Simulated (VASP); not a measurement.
# PbF2 (Fluorocronite) (Fm-3m) in VASP: further runs

The runs below take PbF2 (Fluorocronite) through single point, relaxation of cell and atoms, with r2SCAN.

Program: VASP 6.6.1. These are calculated values, not measurements. Logs are shortened: lines on timing, memory, paths and dates and some standing lists are left out, and cuts for length are marked.

## Step 1: The cell of the first run

The structure is cubic, space group Fm-3m (No. 225). Conventional cell: a = 5.921 Å, b = 5.921 Å, c = 5.921 Å, α = 90.00°, β = 90.00°, γ = 90.00°. Pb (site symmetry m-3m) has 8 F at 2.56 Å within 3.4 Å. Within 3.4 Å of F (site symmetry -43m) lie 4 Pb at 2.56 Å and 6 F at 2.96 Å.

## Step 2: Single point, r2SCAN

Contents of POSCAR:

```
PbF2
1.0
    0.0000000000      2.9605947333      2.9605947333
    2.9605947333      0.0000000000      2.9605947333
    2.9605947333      2.9605947333      0.0000000000
Pb F
1 2
Direct
    0.0000000000      0.0000000000      0.0000000000
    0.2500000000      0.2500000000      0.2500000000
    0.7500000000      0.7500000000      0.7500000000
```

Contents of INCAR.step1:

```
PREC     = Accurate       # precision mode
ENCUT    = 520            # plane-wave cutoff, eV
ISMEAR   = 0              # smearing method
SIGMA    = 0.02           # smearing width, eV
LREAL    = F              # projectors in reciprocal space
LASPH    = T              # aspherical terms in the spheres
NELM     = 60             # most SCF steps
NBANDS   = 21             # bands
GGA      = PE             # functional
ALGO     = Normal         # electronic algorithm
EDIFF    = 1E-4           # SCF threshold, eV
LWAVE    = T              # write WAVECAR
LCHARG   = F              # write CHGCAR
```

Contents of INCAR.step2:

```
PREC     = Accurate       # precision mode
ENCUT    = 520            # plane-wave cutoff, eV
EDIFF    = 1E-6           # SCF threshold, eV
ISMEAR   = 0              # smearing method
SIGMA    = 0.02           # smearing width, eV
LREAL    = F              # projectors in reciprocal space
LASPH    = T              # aspherical terms in the spheres
NELM     = 60             # most SCF steps
ALGO     = Normal         # electronic algorithm
ISIF     = 2              # what is computed and relaxed
LWAVE    = F              # write WAVECAR
LCHARG   = F              # write CHGCAR
METAGGA  = R2SCAN         # meta-GGA
LMIXTAU  = T            
NBANDS   = 21             # bands
ISTART   = 1
```

Contents of KPOINTS:

```
regular mesh
0
Gamma
  6 6 6
```

Potentials or basis: VASP PAW PBE potentials, release 64 (Pb_d, F).

On the command line:

```sh
$ cat potpaw_PBE.64/Pb_d/POTCAR potpaw_PBE.64/F/POTCAR > POTCAR
$ cp INCAR.step1 INCAR
$ mpirun -np 1 vasp_std > vasp.out
$ cp INCAR.step2 INCAR
$ mpirun -np 1 vasp_std > vasp.out
```

OUTCAR:

```text
PREC = Accurate
   ENCUT = 520
   EDIFF = 1E-6
   ISMEAR = 0
   LREAL = F
   LASPH = T
   NELM = 60
   ISIF = 2
   METAGGA = R2SCAN
   ISTART = 1

 ion  position               nearest neighbor table
   1  0.000  0.000  0.000-   2 2.56   3 2.56   3 2.56   3 2.56   3 2.56   2 2.56   2 2.56   2 2.56

   2  0.250  0.250  0.250-   1 2.56   1 2.56   1 2.56   1 2.56
   3  0.750  0.750  0.750-   1 2.56   1 2.56   1 2.56   1 2.56

  LATTYP: Found a face centered cubic cell.
 ALAT       =     5.9211894666

  Lattice vectors:

 A1 = (   0.0000000000,   2.9605947333,   2.9605947333)
 A2 = (   2.9605947333,   0.0000000000,   2.9605947333)
 A3 = (   2.9605947333,   2.9605947333,   0.0000000000)

Analysis of symmetry for initial positions (statically):
=====================================================================
 Subroutine PRICEL returns:
 Original cell was already a primitive cell.

 Routine SETGRP: Setting up the symmetry group for a
 face centered cubic supercell.

 Subroutine GETGRP returns: Found 48 space group operations
 (whereof 48 operations were pure point group operations)
 out of a pool of 48 trial point group operations.

The static configuration has the point symmetry O_h .

Analysis of symmetry for dynamics (positions and initial velocities):
=====================================================================
 Subroutine PRICEL returns:
 Original cell was already a primitive cell.

 Routine SETGRP: Setting up the symmetry group for a
 face centered cubic supercell.

 Subroutine GETGRP returns: Found 48 space group operations
 (whereof 48 operations were pure point group operations)
 out of a pool of 48 trial point group operations.

The dynamic configuration has the point symmetry O_h .

 Subroutine INISYM returns: Found 48 space group operations
 (whereof 48 operations are pure point group operations),
 and found     1 'primitive' translations

----------------------------------------------------------------------------------------

                                     Primitive cell

  volume of cell :      51.8999

  direct lattice vectors                    reciprocal lattice vectors
     0.000000000  2.960594733  2.960594733    -0.168884986  0.168884986  0.168884986
     2.960594733  0.000000000  2.960594733     0.168884986 -0.168884986  0.168884986
     2.960594733  2.960594733  0.000000000     0.168884986  0.168884986 -0.168884986

  length of vectors
     4.186913225  4.186913225  4.186913225     0.292517376  0.292517376  0.292517376

  position of ions in fractional coordinates (direct lattice)
     0.000000000  0.000000000  0.000000000
     0.250000000  0.250000000  0.250000000
     0.750000000  0.750000000  0.750000000

  ion indices of the primitive-cell ions
   primitive index   ion index
                 1           1
                 2           2
                 3           3

----------------------------------------------------------------------------------------

 KPOINTS: regular mesh

Automatic generation of k-mesh.
 Grid dimensions read from file:
 generate k-points for:    6    6    6

 Generating k-lattice:

  Cartesian coordinates                     Fractional coordinates (reciprocal lattice)
    -0.028147498  0.028147498  0.028147498     0.166666667  0.000000000  0.000000000
     0.028147498 -0.028147498  0.028147498     0.000000000  0.166666667  0.000000000
     0.028147498  0.028147498 -0.028147498     0.000000000  0.000000000  0.166666667

  Length of vectors
     0.048752896  0.048752896  0.048752896

  Shift w.r.t. Gamma in fractional coordinates (k-lattice)
     0.000000000  0.000000000  0.000000000

 Subroutine IBZKPT returns following result:
 ===========================================

 Found     16 irreducible k-points:

 Following reciprocal coordinates:
            Coordinates               Weight
  0.000000  0.000000  0.000000      1.000000
  0.166667  0.000000  0.000000      8.000000
  0.333333  0.000000  0.000000      8.000000
  0.500000  0.000000  0.000000      4.000000
  0.166667  0.166667  0.000000      6.000000
  0.333333  0.166667  0.000000     24.000000
[... 8 lines left out ...]
 -0.333333  0.333333  0.166667     24.000000
 -0.333333  0.500000  0.166667     12.000000
   k-points           NKPTS =     16   k-points in BZ     NKDIM =     16   number of bands    NBANDS=     21
   number of dos      NEDOS =    301   number of ions     NIONS =      3
   total plane-waves  NPLWV =  32768
   dimension x,y,z NGX =    32 NGY =   32 NGZ =   32
   dimension x,y,z NGXF=    64 NGYF=   64 NGZF=   64
   ions per type =               1   2
   NGX,Y,Z   is equivalent  to a cutoff of  12.71, 12.71, 12.71 a.u.
   NGXF,Y,Z  is equivalent  to a cutoff of  25.41, 25.41, 25.41 a.u.
 SYSTEM =  unknown system
   PREC   = accura    normal or accurate (medium, high low for compatibility)
   ISTART =      1    job   : 0-new  1-cont  2-samecut
   ICHARG =      0    charge: 1-file 2-atom 10-const
   ISPIN  =      1    spin polarized calculation?
   LNONCOLLINEAR =      F non collinear calculations
   LSORBIT =      F    spin-orbit coupling
   LASPH  =      T    aspherical Exc in radial PAW
   ENCUT  =  520.0 eV  38.22 Ry    6.18 a.u.   7.78  7.78  7.78*2*pi/ulx,y,z
   NELM   =     60;   NELMIN=  2; NELMDL=  0     # of ELM steps
   EDIFF  = 0.1E-05   stopping-criterion for ELM
   LREAL  =      F    real-space projection
   EDIFFG = 0.1E-04   stopping-criterion for IOM
   NSW    =      0    number of steps for IOM
   IBRION =     -1    ionic relax: 0-MD 1-quasi-New 2-CG
   NFREE  =      0    steps in history (QN), initial steepest desc. (CG)
   ISIF   =      2    stress and relaxation
   ISYM   =      2    0-nonsym 1-usesym 2-fastsym
   POTIM  = 0.5000    time-step for ionic-motion
   TEBEG  =    0.0;   TEEND  =   0.0 temperature during run
   PSTRESS=    0.0 pullay stress
   NELECT =      28.0000    total number of electrons
   NUPDOWN=      -1.0000    fix difference up-down
   EMIN   =  10.00;   EMAX   =-10.00  energy-range for DOS
   EFERMI =   0.00;   METHOD = LEGACY
   ISMEAR =     0;   SIGMA  =   0.02  broadening in eV -4-tet -1-fermi 0-gaus
   EFERMI_NEDOS =   21; number of points for ismear=-14 and -15
   IALGO  =     38    algorithm
   IMIX   =      4    mixing-type and parameters
     AMIX     =   0.40;   BMIX     =  1.00
     AMIX_MAG =   1.60;   BMIX_MAG =  1.00
  volume/ion in A,a.u.               =      17.30       116.75
  Fermi-wavevector in a.u.,A,eV,Ry     =   1.332719  2.518473 24.165846  1.776140
  Thomas-Fermi vector in A             =   2.461632
   LORBIT       =      0    0 simple, 1 ext, 2 COOP (PROOUT), +10 PAW based schemes
   METAGGA = R2SCAN    functional components
   LHFCALC =     F    Hartree Fock is set to
   AEXX    =    0.0000 exact exchange contribution
   IVDW    =     0    specifies the selected vdW correction
   LEPSILON=     F    determine dielectric tensor
   LRPA    =     F    only Hartree local field effects (RPA)
 non-spin polarized calculation
 Gauss-broadening in eV      SIGMA  =   0.02
  energy-cutoff  :      520.00
  volume of cell :       51.90
 maximum number of plane-waves:      1411
   NGX = 15   NGY = 15   NGZ = 15

 number of electron      28.0000003 magnetization

 Free energy of the ion-electron system (eV)
  ---------------------------------------------------
  ext. energy  EPLUGINS =         0.00000000
  ---------------------------------------------------
  free energy    TOTEN  =       -70.16175276 eV

  energy without entropy =      -70.16175276  energy(sigma->0) =      -70.16175276

 E-fermi :   1.7360     XC(G=0): -10.0266

 val. band max:        1.5186730040   @ k =  -0.3333   0.3333   0.1667
 cond. band min:       6.4800531841   @ k =   0.5000   0.5000   0.0000
 fundamental gap:      4.9613801801
 Fermi energy:         1.7360425184

 k-point     1 :       0.0000    0.0000    0.0000
  band No.  band energies     occupation
      1     -20.8643      2.00000
      2     -20.2693      2.00000
      3     -13.3219      2.00000
      4     -13.3219      2.00000
      5     -13.3219      2.00000
      6     -13.2706      2.00000
[... 13 lines left out ...]
     20      17.4717      0.00000
     21      19.8234      0.00000

 k-point     2 :       0.1667    0.0000    0.0000
  band No.  band energies     occupation
      1     -20.8143      2.00000
      2     -20.3140      2.00000
      3     -13.3121      2.00000
      4     -13.3121      2.00000
      5     -13.2696      2.00000
      6     -13.2696      2.00000
[... 13 lines left out ...]
     20      16.7623      0.00000
     21      18.7289      0.00000

 k-point     3 :       0.3333    0.0000    0.0000
  band No.  band energies     occupation
      1     -20.6956      2.00000
      2     -20.4197      2.00000
      3     -13.3065      2.00000
      4     -13.3065      2.00000
      5     -13.2533      2.00000
      6     -13.2533      2.00000
[... 13 lines left out ...]
     20      16.0864      0.00000
     21      17.1372      0.00000

 k-point     4 :       0.5000    0.0000    0.0000
  band No.  band energies     occupation
      1     -20.5858      2.00000
      2     -20.5217      2.00000
      3     -13.3086      2.00000
      4     -13.3086      2.00000
      5     -13.2402      2.00000
      6     -13.2402      2.00000
[... 13 lines left out ...]
     20      15.8890      0.00000
     21      16.4928      0.00000

 k-point     5 :       0.1667    0.1667    0.0000
  band No.  band energies     occupation
      1     -20.7994      2.00000
      2     -20.3263      2.00000
      3     -13.3004      2.00000
      4     -13.3004      2.00000
      5     -13.2788      2.00000
      6     -13.2646      2.00000
[... 13 lines left out ...]
     20      17.7449      0.00000
     21      19.0552      0.00000
[... 190 lines left out ...]
     20      19.1756      0.00000
     21      19.5561      0.00000

 k-point    14 :       0.5000    0.3333    0.1667
  band No.  band energies     occupation
      1     -20.6308      2.00000
      2     -20.4707      2.00000
      3     -13.2918      2.00000
      4     -13.2674      2.00000
      5     -13.2605      2.00000
      6     -13.2182      2.00000
[... 13 lines left out ...]
     20      18.3681      0.00000
     21      18.8823      0.00000

 k-point    15 :      -0.3333    0.3333    0.1667
  band No.  band energies     occupation
      1     -20.5554      2.00000
      2     -20.5394      2.00000
      3     -13.2906      2.00000
      4     -13.2698      2.00000
      5     -13.2430      2.00000
      6     -13.1921      2.00000
[... 13 lines left out ...]
     20      19.0048      0.00000
     21      19.0229      0.00000

 k-point    16 :      -0.3333    0.5000    0.1667
  band No.  band energies     occupation
      1     -20.5728      2.00000
      2     -20.5175      2.00000
      3     -13.2967      2.00000
      4     -13.2565      2.00000
      5     -13.2336      2.00000
      6     -13.2018      2.00000
[... 13 lines left out ...]
     20      17.7851      0.00000
     21      19.1165      0.00000

------------------------ aborting loop because EDIFF is reached ----------------------------------------

  FORCE on cell =-STRESS in cart. coord.  units (eV):
  Direction    XX          YY          ZZ          XY          YZ          ZX
  --------------------------------------------------------------------------------------
  -------------------------------------------------------------------------------------
  Total       -0.0240484     -0.0240484     -0.0240484      0.0000000      0.0000000      0.0000000
  in kB       -0.7423870     -0.7423870     -0.7423870      0.0000000      0.0000000      0.0000000
  external PRESSURE =      -0.7423870 kB  Pullay stress =       0.0000000 kB

 VOLUME and BASIS-vectors are now :
 -----------------------------------------------------------------------------
  energy-cutoff  :      520.00
  volume of cell :       51.90
      direct lattice vectors                 reciprocal lattice vectors
     0.000000000  2.960594733  2.960594733    -0.168884986  0.168884986  0.168884986
     2.960594733  0.000000000  2.960594733     0.168884986 -0.168884986  0.168884986
     2.960594733  2.960594733  0.000000000     0.168884986  0.168884986 -0.168884986

 POSITION                                       TOTAL-FORCE (eV/Angst)
 -----------------------------------------------------------------------------------
      0.00000      0.00000      0.00000         0.000000     -0.000000     -0.000000
      1.48030      1.48030      1.48030         0.000000      0.000000      0.000000
      4.44089      4.44089      4.44089        -0.000000     -0.000000     -0.000000
 -----------------------------------------------------------------------------------
    total drift:                                0.000000     -0.000000      0.000000

  FREE ENERGIE OF THE ION-ELECTRON SYSTEM (eV)
  ---------------------------------------------------
  free  energy   TOTEN  =       -70.1617527607 eV

  energy  without entropy=      -70.1617527607  energy(sigma->0) =      -70.16175276
```

Run time: 28 s. Hardware: 1 thread of Intel Xeon 6975P-C (Granite Rapids), shared host; peak memory 0.18 GiB.

Results:

```yaml
Free_energy: -70.1618 eV
Pressure: -0.1 GPa
Band_gap_on_the_k_mesh: 4.96 eV, indirect (least direct gap 5.08 eV)
```

Caveat: the PAW data sets were made with another functional, which shifts forces and pressure a little; spin-orbit coupling is left out, which moves the levels of the heavy elements. r2SCAN opens gaps a little over a GGA but as a rule still falls short of measured ones.

## Step 3: Relaxation of cell and atoms, r2SCAN

This run uses another cell than the first one, of 17.35 Å³/atom, 1.003 times its volume.

Contents of POSCAR:

```
PbF2
1.0
    0.0000000000      2.9636600000      2.9636600000
    2.9636600000      0.0000000000      2.9636600000
    2.9636600000      2.9636600000      0.0000000000
Pb F
1 2
Direct
    0.0000000000      0.0000000000      0.0000000000
    0.2500000000      0.2500000000      0.2500000000
    0.7500000000      0.7500000000      0.7500000000
```

Contents of INCAR.step1:

```
PREC = Accurate
ENCUT = 600
ISMEAR = 0
SIGMA = 0.02
LREAL = F
LASPH = T
NELM = 60
GGA = PE
ALGO = Normal
EDIFF = 1E-4
LWAVE = T
LCHARG = F
```

Contents of INCAR.step2:

```
PREC = Accurate
ENCUT = 600
EDIFF = 1E-7
ISMEAR = 0
SIGMA = 0.02
LREAL = F
LASPH = T
NELM = 60
ALGO = Normal
ISIF = 3
LWAVE = F
LCHARG = F
METAGGA = R2SCAN
LMIXTAU = T
IBRION = 2
NSW = 80
EDIFFG = -0.005
ISTART = 1
```

Contents of KPOINTS:

```
Automatic mesh
0
Gamma
  6 6 6
```

Potentials or basis: VASP PAW PBE potentials, release 64 (Pb_d, F).

On the command line:

```sh
$ cat potpaw_PBE.64/Pb_d/POTCAR potpaw_PBE.64/F/POTCAR > POTCAR
$ cp INCAR.step1 INCAR
$ mpirun -np 1 vasp_std > vasp.out
$ cp INCAR.step2 INCAR
$ mpirun -np 1 vasp_std > vasp.out
```

It took 96 s on 1 thread of Intel Xeon 6975P-C (Granite Rapids), shared host; peak memory 0.22 GiB.

The run converged. Its results:

- Free energy: -70.1671 eV
- Relaxed volume: 17.27 Å³/atom
- Relaxed cell: a = 4.185 Å, b = 4.185 Å, c = 4.185 Å, α = 60.00°, β = 60.00°, γ = 60.00°
- Space group after relaxing (to 0.05 Å): Fm-3m (No. 225)
- Energy gained by relaxing: 0.1 meV/atom
- Ionic steps: 3
- Pressure after relaxing: 0.0 GPa
- Band gap on the k mesh: 4.96 eV, indirect (least direct gap 5.08 eV)

Step by step:
| step | energy change (eV) | largest force (eV/Å) | pressure (GPa) | volume (Å³) |
| --- | --- | --- | --- | --- |
| 1 | 0.0000 | 0.0000 | -0.37 | 52.06 |
| 2 | -0.0003 | 0.0000 | 0.08 | 51.76 |
| 3 | -0.0003 | 0.0000 | 0.00 | 51.81 |

Final structure:
```
Pb F
1.0
     0.00000    2.95889    2.95889
     2.95889    0.00000    2.95889
     2.95889    2.95889    0.00000
Pb F
1 2
Direct
  0.00000 0.00000 0.00000
  0.25000 0.25000 0.25000
  0.75000 0.75000 0.75000
```

Levels at points of the mesh, in eV from the valence-band top:
```tsv
k point	band 12	band 13	band 14	band 15	band 16	band 17
(0.00, 0.00, 0.00)	-2.14	-2.14	-2.14	7.34	7.34	7.34
(0.50, 0.00, 0.00)	-2.32	-2.32	-0.03	5.41	8.28	8.28
(0.50, 0.50, 0.00)	-1.73	-1.73	-0.11	4.96	8.50	8.50
```

Caveat: the PAW data sets were made with another functional, which shifts forces and pressure a little; spin-orbit coupling is left out, which moves the levels of the heavy elements. A k mesh can miss the band edges.
